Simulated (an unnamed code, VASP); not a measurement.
# Cross-check of Ti32O65 (start site: O_i (6-fold void)) between VASP and the unnamed code

One calculation is typed for both programs; each brings its own data sets. How far apart do they land? Of the first pair: The structure shown is the start of the unnamed-code relaxation below; VASP solves that cell, so the two are compared at the walk's first step.

Method: plane waves, with VASP 6.6.1 beside it; r2SCAN, in the unnamed code.

## (1) Starting point

The cell holds 97 atoms: 32 Ti and 65 O. Cell: a = 9.092 Å, b = 11.028 Å, c = 9.789 Å, α = 90.0°, β = 90.0°, γ = 90.0°. It derives from TiO2 (TiO2 (Pbcn)). Nearest the centre at fractional (0.000, 0.309, 0.375): O97 at 0.05 Å, O40 at 1.96 Å, O34 at 1.98 Å, O69 at 1.99 Å, O67 at 2.00 Å, O36 at 2.05 Å, O73 at 2.05 Å, Ti17 at 2.25 Å. The cell carries charge −1.

## (2) the unnamed code: relaxation, r2SCAN

The unnamed code runs on its PAW soft_1 files.

The two programs are compared at the cell with which this relaxation starts, whose forces are those of its first step.

The input, input.yaml:

```yaml
crystal:
  lattice:
    - [9.09218302, 0.0, 0.0]
    - [0.0, 11.02768453, 0.0]
    - [0.0, 0.0, 9.78927108]
  atoms:
    - { symbol: Ti, position: [0.25, 0.33790859, 0.375] }
    - { symbol: Ti, position: [0.0, 0.41209141, 0.125] }
    - { symbol: Ti, position: [0.25, 0.16209141, 0.125] }
    - { symbol: Ti, position: [0.0, 0.08790859, 0.375] }
[... 1 atom line left out ...]
    - { symbol: O, position: [0.11443559, 0.44091888, 0.45958291] }
    - { symbol: O, position: [0.38556441, 0.44091888, 0.29041709] }
[... 4 atom lines left out ...]
    - { symbol: O, position: [0.13556441, 0.19091888, 0.45958291] }
[... 4 atom lines left out ...]
    - { symbol: O, position: [0.36443559, 0.30908112, 0.54041709] }
[... 1 atom line left out ...]
    - { symbol: O, position: [0.38556441, 0.44091888, 0.79041709] }
[... 3 atom lines left out ...]
    - { symbol: O, position: [0.38556441, 0.05908112, 0.54041709] }
[... 9 atom lines left out ...]
    - { symbol: O, position: [0.36443559, 0.69091888, 0.29041709] }
    - { symbol: O, position: [0.11443559, 0.55908112, 0.20958291] }
    - { symbol: O, position: [0.38556441, 0.55908112, 0.04041709] }
    - { symbol: O, position: [0.13556441, 0.69091888, 0.45958291] }
    - { symbol: Ti, position: [0.25, 0.83790859, 0.875] }
    - { symbol: Ti, position: [0.0, 0.91209141, 0.625] }
[... 1 atom line left out ...]
    - { symbol: Ti, position: [0.0, 0.58790859, 0.875] }
    - { symbol: O, position: [0.36443559, 0.80908112, 0.54041709] }
    - { symbol: O, position: [0.11443559, 0.94091888, 0.95958291] }
[... 1 atom line left out ...]
    - { symbol: O, position: [0.13556441, 0.80908112, 0.70958291] }
[... 1 atom line left out ...]
    - { symbol: O, position: [0.11443559, 0.55908112, 0.70958291] }
[... 1 atom line left out ...]
    - { symbol: O, position: [0.13556441, 0.69091888, 0.95958291] }
[... 1 atom line left out ...]
    - { symbol: Ti, position: [0.5, 0.41209141, 0.125] }
[... 3 atom lines left out ...]
    - { symbol: O, position: [0.61443559, 0.44091888, 0.45958291] }
[... 1 atom line left out ...]
    - { symbol: O, position: [0.63556441, 0.30908112, 0.20958291] }
[... 5 atom lines left out ...]
    - { symbol: Ti, position: [0.5, 0.41209141, 0.625] }
    - { symbol: Ti, position: [0.75, 0.16209141, 0.625] }
[... 1 atom line left out ...]
    - { symbol: O, position: [0.86443559, 0.30908112, 0.54041709] }
    - { symbol: O, position: [0.61443559, 0.44091888, 0.95958291] }
    - { symbol: O, position: [0.88556441, 0.44091888, 0.79041709] }
    - { symbol: O, position: [0.63556441, 0.30908112, 0.70958291] }
    - { symbol: O, position: [0.86443559, 0.19091888, 0.79041709] }
    - { symbol: O, position: [0.61443559, 0.05908112, 0.70958291] }
    - { symbol: O, position: [0.88556441, 0.05908112, 0.54041709] }
    - { symbol: O, position: [0.63556441, 0.19091888, 0.95958291] }
    - { symbol: Ti, position: [0.75, 0.83790859, 0.375] }
[... 1 atom line left out ...]
    - { symbol: Ti, position: [0.75, 0.66209141, 0.125] }
    - { symbol: Ti, position: [0.5, 0.58790859, 0.375] }
    - { symbol: O, position: [0.86443559, 0.80908112, 0.04041709] }
[... 1 atom line left out ...]
    - { symbol: O, position: [0.88556441, 0.94091888, 0.29041709] }
[... 3 atom lines left out ...]
    - { symbol: O, position: [0.88556441, 0.55908112, 0.04041709] }
[... 1 atom line left out ...]
    - { symbol: Ti, position: [0.75, 0.83790859, 0.875] }
[... 1 atom line left out ...]
    - { symbol: Ti, position: [0.75, 0.66209141, 0.625] }
[... 7 atom lines left out ...]
    - { symbol: O, position: [0.88556441, 0.55908112, 0.54041709] }
[... 1 atom line left out ...]
    - { symbol: O, position: [0.0, 0.308589, 0.375] }
  host:
    repeats: [2, 2, 2]
    atoms:
      - { symbol: Ti, position: [0.5, 0.67581718, 0.75] }
      - { symbol: Ti, position: [0.0, 0.82418282, 0.25] }
      # ... 10 more atoms of the perfect host
total_charge: -1
basis:
  ecutwfc: 500
  xc_grid: 2
hamiltonian:
  xc: r2scan
  pseudopotentials: { kind: paw, paw: { folder: soft_1 } }
kpoints:
  mp_grid: { grid: [1, 1, 1], shift: [0.25, 0.25, 0.25] }
magnetization:
  spin_polarized: true
  initial_magnetization: 1
  spin_locking: { lock_magnetization: hard }
scf:
  occupations: { method: fixed }
  max_iter: 60
output:
  forces: true
  charged_corrections:
    epsilon: [8.12, 6.56, 7.66]
    static_epsilon: [96.87, 32.6, 88.34]
    defect_position: [0.0, 0.308589, 0.375]
relax:
  f_tol: 0.02
  max_steps: 80
  random_displacement: { amplitude: 0.05, seed: 3313 }
checkpoint:
  write: "../qm1_M1.relax.run"
  compress: false
  write_wavefunctions: true
  write_every: 100000
```

Command:

```console
> dft run input.yaml --threads 32 --pin off --max-ram 56524MiB --backend cuda --events-out ev --progress --plain --runs-dir out --max-vram 78GiB
```

Numbers of over 12 decimals in the logs are rounded to 6 here.

Output:

```text
Warning: This run holds its total moment fixed (magnetization.spin_locking.lock_magnetization: hard) and mixes its density by anderson or broyden (scf.mixing.algorithm, typed or taken by auto). Slabs with a fixed moment have converged under broyden above another state at the same moment, at the default mixing steps and at smaller ones, and under scf.lower_state_search: standard, light or off a state that such a mixer [...]
Engine: dft, aarch64-unknown-linux-gnu
Pseudopotentials: kind: paw
Pseudopotential: Ti, paw, valence charge 12, recommended cutoff 500 eV (meta_gga), soft_1/Ti.paw
Pseudopotential: O, paw, valence charge 6, recommended cutoff 500 eV (meta_gga), soft_1/O.paw
Functional definition: r2SCAN
  parameter k0 = 0.174
  parameter k1 = 0.065
  parameter a1 = 4.9479
  exchange = r2scan_x(k0 = k0, k1 = k1, a1 = a1)
  correlation = r2scan_c
[...]
Crystal: 97 atoms, lattice volume = 981.528 Å³
Basis set: ecut = 500 eV, 24899 PW (Γ), exchange–correlation on 144×162×144 points (8 copies of the dense FFT grid, shifted against one another)
Bands: 485, of which v1, the nominal top of the filled ones, is band 388 counted from 1 (387 counted from 0)
Symmetry: 1 space group operations
k-points: 1
Non-local potential: Ti, projectors of the file, l = 0: 3, l = 1: 2, l = 2: 3, l = 3: 1
Non-local potential: O, projectors of the file, l = 0: 2, l = 1: 2, l = 2: 1
PAW form: soft (Blöchl's): semilocal exchange-correlation on the pseudo side does not see the compensation charge
PAW frozen core: Ti, regenerated for the run's functional (the file was generated under x = pbe(κ = 0.804, μ = 0.219515), c = pbe(β = 0.066725))
PAW frozen core: O, regenerated for the run's functional (the file was generated under x = pbe(κ = 0.804, μ = 0.219515), c = pbe(β = 0.066725))
PAW one-centre angular grid: Ti, 590 points (default); XC on 160 Gauss nodes
PAW one-centre angular grid: O, 302 points (default); XC on 160 Gauss nodes
Initial density: superposition of atomic densities (chi_scale 0.1, normalization cell, long waves kept (reshape's long-wave potential 0.28 eV rms))
Starting moments: Σ|m| = 1 μB on 97 of 97 sites
Initial wavefunctions: pseudopotential atomic-orbital guess
[...]
Functional: x = r2scan, c = r2scan; τ floored in thin density (d = 2e-4 eV/Å³)
SCF iter   1: F=—  HF=-117228.545411 eV  |F-HF|=—  |Δ(HF+E_count)|=         —  Δρ=5.19e-2 (↑5.11e-2 ↓5.19e-2)  dr2=1.89e2  dr2_τ=3.22e0  dr2_m=3.84e-2  M=1.000 μB ∫|m|=1.027 μB  β_m=1.20  ethr=3.10e-3  ⟨swp⟩=3.0  Hψ=2646  notcnv=0  defer=166
preconditioner: auto → Resta (q_TF=auto, 2.623 Å⁻¹)  ε∞=7.2  [insulator: Δε(μ)=0.015 eV  Ē_g=10.873 eV  n_scr=286 (ndim 8)  ℏωp=27.0 eV  f_vac=0.000  ε∞_Penn≈7.2]
spin=Collinear: Resta preconditioning applied to the charge; magnetization (m = ρ↑ − ρ↓) channel mixes plain (no charge-response kernel on spin).
SCF iter   2: F=—  HF=-117227.861431 eV  |F-HF|=—  |Δ(HF+E_count)|=   6.84e-1  Δρ=3.77e-2 (↑3.77e-2 ↓3.17e-2)  dr2=4.54e1  dr2_τ=1.51e0  dr2_m=3.83e-1  M=1.000 μB ∫|m|=1.155 μB  β_m=1.20  ethr=3.10e-3  ⟨swp⟩=3.5  Hψ=1984  notcnv=0  defer=176  κ⁻¹=1.0e0(r=1)
[...]
SCF iter  19: F=-117227.897364 eV  HF=-117227.897365 eV  |F-HF|=6.00e-7  |Δ(HF+E_count)|=   2.07e-6  Δρ=8.39e-6 (↑5.42e-6 ↓8.39e-6)  dr2=1.61e-6  dr2_τ=1.19e-8  dr2_m=6.34e-8  M=1.000 μB ∫|m|=2.590 μB  ethr=1.29e-9  ⟨swp⟩=2.0  Hψ=2498  notcnv=0
SCF 1 converged in 19 iterations: F = -117227.897364 eV  dr2 = 1.61e-6
  greatest PAW one-centre occupation: 1.000 electrons in one spin orbital (limit 2), on the Ti atom at site 50 (counted from 0), in its partial waves of l = 0
relax step   1: F+E_penalty+E_count = -117227.89736447 eV  Δ(F+E_penalty+E_count) = +0.000e0 eV  max|allowed force component| = 3.955e0 eV/Å  Δτ_max = 0.0000 Å  (19 SCF iters, dr2 threshold 1.00e-5 eV, accepted)
[... from here on, the SCF cycles and remarks between the steps are left out ...]
relax step   3: F+E_penalty+E_count = -117233.28554195 eV  Δ(F+E_penalty+E_count) = -1.372e0 eV  max|allowed force component| = 6.810e-1 eV/Å  Δτ_max = 0.1949 Å  (8 SCF iters, dr2 threshold 1.00e-4 eV, accepted)
relax step   5: F+E_penalty+E_count = -117233.79284758 eV  Δ(F+E_penalty+E_count) = -9.564e-2 eV  max|allowed force component| = 3.361e-1 eV/Å  Δτ_max = 0.1415 Å  (9 SCF iters, dr2 threshold 1.21e-5 eV, accepted)
relax step   7: F+E_penalty+E_count = -117233.88610261 eV  Δ(F+E_penalty+E_count) = -6.172e-2 eV  max|allowed force component| = 6.470e-1 eV/Å  Δτ_max = 0.2000 Å  (8 SCF iters, dr2 threshold 5.54e-5 eV, accepted)
relax step   9: F+E_penalty+E_count = -117233.90925786 eV  Δ(F+E_penalty+E_count) = +2.394e-3 eV  max|allowed force component| = 2.387e-1 eV/Å  Δτ_max = 0.2000 Å  (11 SCF iters, dr2 threshold 2.07e-6 eV, rejected (line search))
relax step  11: F+E_penalty+E_count = -117233.94231675 eV  Δ(F+E_penalty+E_count) = -7.709e-3 eV  max|allowed force component| = 8.985e-2 eV/Å  Δτ_max = 0.1000 Å  (12 SCF iters, accepted)
relax step  13: F+E_penalty+E_count = -117233.96062082 eV  Δ(F+E_penalty+E_count) = -8.767e-3 eV  max|allowed force component| = 4.703e-1 eV/Å  Δτ_max = 0.1904 Å  (8 SCF iters, dr2 threshold 2.35e-5 eV, accepted)
relax step  15: F+E_penalty+E_count = -117234.10608449 eV  Δ(F+E_penalty+E_count) = -2.740e-2 eV  max|allowed force component| = 3.531e-1 eV/Å  Δτ_max = 0.0404 Å  (6 SCF iters, dr2 threshold 4.63e-5 eV, accepted)
relax step  17: F+E_penalty+E_count = -117234.13736928 eV  Δ(F+E_penalty+E_count) = -3.128e-2 eV  max|allowed force component| = 1.906e-1 eV/Å  Δτ_max = 0.0730 Å  (12 SCF iters, accepted)
relax step  19: F+E_penalty+E_count = -117234.14194045 eV  Δ(F+E_penalty+E_count) = -1.518e-3 eV  max|allowed force component| = 3.312e-2 eV/Å  Δτ_max = 0.0161 Å  (10 SCF iters, accepted)
relax step  21: F+E_penalty+E_count = -117234.14233994 eV  Δ(F+E_penalty+E_count) = -1.077e-4 eV  max|allowed force component| = 1.593e-2 eV/Å  Δτ_max = 0.0050 Å  (8 SCF iters, accepted)
[...]
- { symbol: Ti, position: [0.00232966, 0.584525, 0.880316] }
    - { symbol: O, position: [0.365580, 0.809396, 0.540924] }
    - { symbol: O, position: [0.113858, 0.941360, 0.960556] }
    - { symbol: O, position: [0.384933, 0.939887, 0.789753] }
    - { symbol: O, position: [0.135747, 0.810546, 0.709449] }
    - { symbol: O, position: [0.364895, 0.691585, 0.790747] }
    - { symbol: O, position: [0.116780, 0.558751, 0.710850] }
    - { symbol: O, position: [0.387691, 0.560033, 0.540874] }
    - { symbol: O, position: [0.135828, 0.690703, 0.960409] }
    - { symbol: Ti, position: [0.765734, 0.324927, 0.369578] }
    - { symbol: Ti, position: [0.502787, 0.413010, 0.125530] }
    - { symbol: Ti, position: [0.736985, 0.157992, 0.113105] }
    - { symbol: Ti, position: [0.500395, 0.087856, 0.378448] }
    - { symbol: O, position: [0.862360, 0.306087, 0.041383] }
    - { symbol: O, position: [0.619345, 0.441826, 0.459923] }
    - { symbol: O, position: [0.870964, 0.463102, 0.289033] }
    - { symbol: O, position: [0.638807, 0.309258, 0.207610] }
    - { symbol: O, position: [0.807334, 0.151439, 0.303711] }
    - { symbol: O, position: [0.599321, 0.057067, 0.202101] }
    - { symbol: O, position: [0.883431, 0.058724, 0.041312] }
    - { symbol: O, position: [0.625191, 0.195132, 0.470577] }
    - { symbol: Ti, position: [0.753213, 0.340890, 0.875120] }
    - { symbol: Ti, position: [0.509554, 0.413881, 0.619109] }
    - { symbol: Ti, position: [0.747916, 0.162458, 0.629278] }
    - { symbol: Ti, position: [0.491842, 0.084679, 0.872638] }
    - { symbol: O, position: [0.864457, 0.309035, 0.543718] }
    - { symbol: O, position: [0.617369, 0.442628, 0.960389] }
    - { symbol: O, position: [0.886674, 0.441515, 0.789761] }
    - { symbol: O, position: [0.637871, 0.310228, 0.712424] }
    - { symbol: O, position: [0.864443, 0.191387, 0.793569] }
    - { symbol: O, position: [0.614203, 0.057529, 0.710856] }
    - { symbol: O, position: [0.888233, 0.063256, 0.543172] }
    - { symbol: O, position: [0.630104, 0.190091, 0.955201] }
    - { symbol: Ti, position: [0.752355, 0.838189, 0.375430] }
    - { symbol: Ti, position: [0.498840, 0.910371, 0.127286] }
    - { symbol: Ti, position: [0.751278, 0.661442, 0.123802] }
    - { symbol: Ti, position: [0.505690, 0.586788, 0.376846] }
[...]
- { symbol: Ti, position: [0.750754, 0.838666, 0.875845] }
    - { symbol: Ti, position: [0.501028, 0.911559, 0.624496] }
    - { symbol: Ti, position: [0.754047, 0.663415, 0.628117] }
    - { symbol: Ti, position: [0.499036, 0.587073, 0.874075] }
[...]
- { symbol: O, position: [0.613909, 0.939390, 0.960530] }
    - { symbol: O, position: [0.885940, 0.941641, 0.790818] }
    - { symbol: O, position: [0.636938, 0.809257, 0.710165] }
    - { symbol: O, position: [0.866119, 0.690298, 0.792754] }
    - { symbol: O, position: [0.616668, 0.560143, 0.710557] }
    - { symbol: O, position: [0.889123, 0.561574, 0.542693] }
    - { symbol: O, position: [0.636510, 0.690827, 0.960610] }
    - { symbol: O, position: [-0.041586, 0.269450, 0.293420] }
```

Elapsed: 30 s, on 1 × NVIDIA GB200 (shared by up to 2 runs) with 32 threads of Arm Neoverse V2, shared host; peak memory 2.9 GiB.

The column dr2 measures how far the density is from self-consistency, as an energy; F and HF (Harris–Foulkes) agree once it is small.

(Continued in part 2 of 2.)

[Lines on the potential files, build, host, timing and source positions are cut from VASP's logs without a mark.]

[Logs are printed without paths, hosts, clocks, repeated set-up lines and the standing remarks that a program may print on its own settings, such as how far it seeks lower states.]

[Hosts, paths, dates, database ids (printed as entryN), source tags and the programs' standing remarks are cut or masked in the printed files.]

[VASP runs that did not converge can be left out without a line of their own.]
